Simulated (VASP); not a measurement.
Input of a VASP 6.6.1 run:

Contents of INCAR:

```
ALGO = Normal
DIPOL = 0.5 0.5 0.500
EDIFF = 1E-7
ENCUT = 520
GGA = PE
IDIPOL = 3
ISIF = 2
ISMEAR = -1
LASPH = T
LCHARG = F
LDIPOL = T
LREAL = F
LWAVE = F
NBANDS = 44
NELM = 100
PREC = Accurate
SIGMA = 0.05
```

The input KPOINTS:

```
k-points
0
Gamma
  5 5 1
```

Contents of POSCAR:

```
BeI2
1.0
    6.0250000000      0.0000000000      0.0000000000
    0.0000000000      6.0350000000      0.0000000000
    0.0000000000      0.0000000000     23.3310655200
I Be
8 4
Direct
    0.7213100000      0.5000000000      0.3214598148
    0.2786900000      0.0000000000      0.3214598148
    0.2786900000      0.5000000000      0.4360309010
    0.7213100000      0.0000000000      0.4360309010
    0.2213100000      0.0000000000      0.5639690990
    0.7786900000      0.5000000000      0.5639690990
    0.7786900000      0.0000000000      0.6785401852
    0.2213100000      0.5000000000      0.6785401852
    0.5000000000      0.7500000000      0.3787453579
    0.5000000000      0.2500000000      0.3787453579
    0.0000000000      0.2500000000      0.6212546421
    0.0000000000      0.7500000000      0.6212546421
```

Potentials or basis: VASP PAW PBE potentials, release 64 (I, Be).

Run with:

```bash
$ cat potpaw_PBE.64/I/POTCAR potpaw_PBE.64/Be/POTCAR > POTCAR
$ mpirun -np 1 vasp_std > vasp.out
```

Estimate the largest force.

0.103 eV/Å.

Estimate the band gap on the k mesh.

4.03 eV, indirect (least direct gap 4.20 eV).

Forces in eV/Å, atoms in the order of the input:
```
I   -0.010  0.000 -0.102
I    0.010  0.000 -0.102
I    0.009  0.000 -0.011
I   -0.009  0.000 -0.011
I   -0.009  0.000  0.011
I    0.009  0.000  0.011
I    0.010  0.000  0.102
I   -0.010  0.000  0.102
Be   0.000  0.000 -0.014
Be   0.000  0.000 -0.014
Be   0.000  0.000  0.014
Be   0.000  0.000  0.014
```

Caveat: spin-orbit coupling is left out, which moves the levels of the heavy elements.

The PBE single point behind this (12 atoms in its input) needed 9.2 min of wall time on one MPI rank of Intel Xeon Platinum 8488C (Sapphire Rapids). The host was shared, so the time is rough.
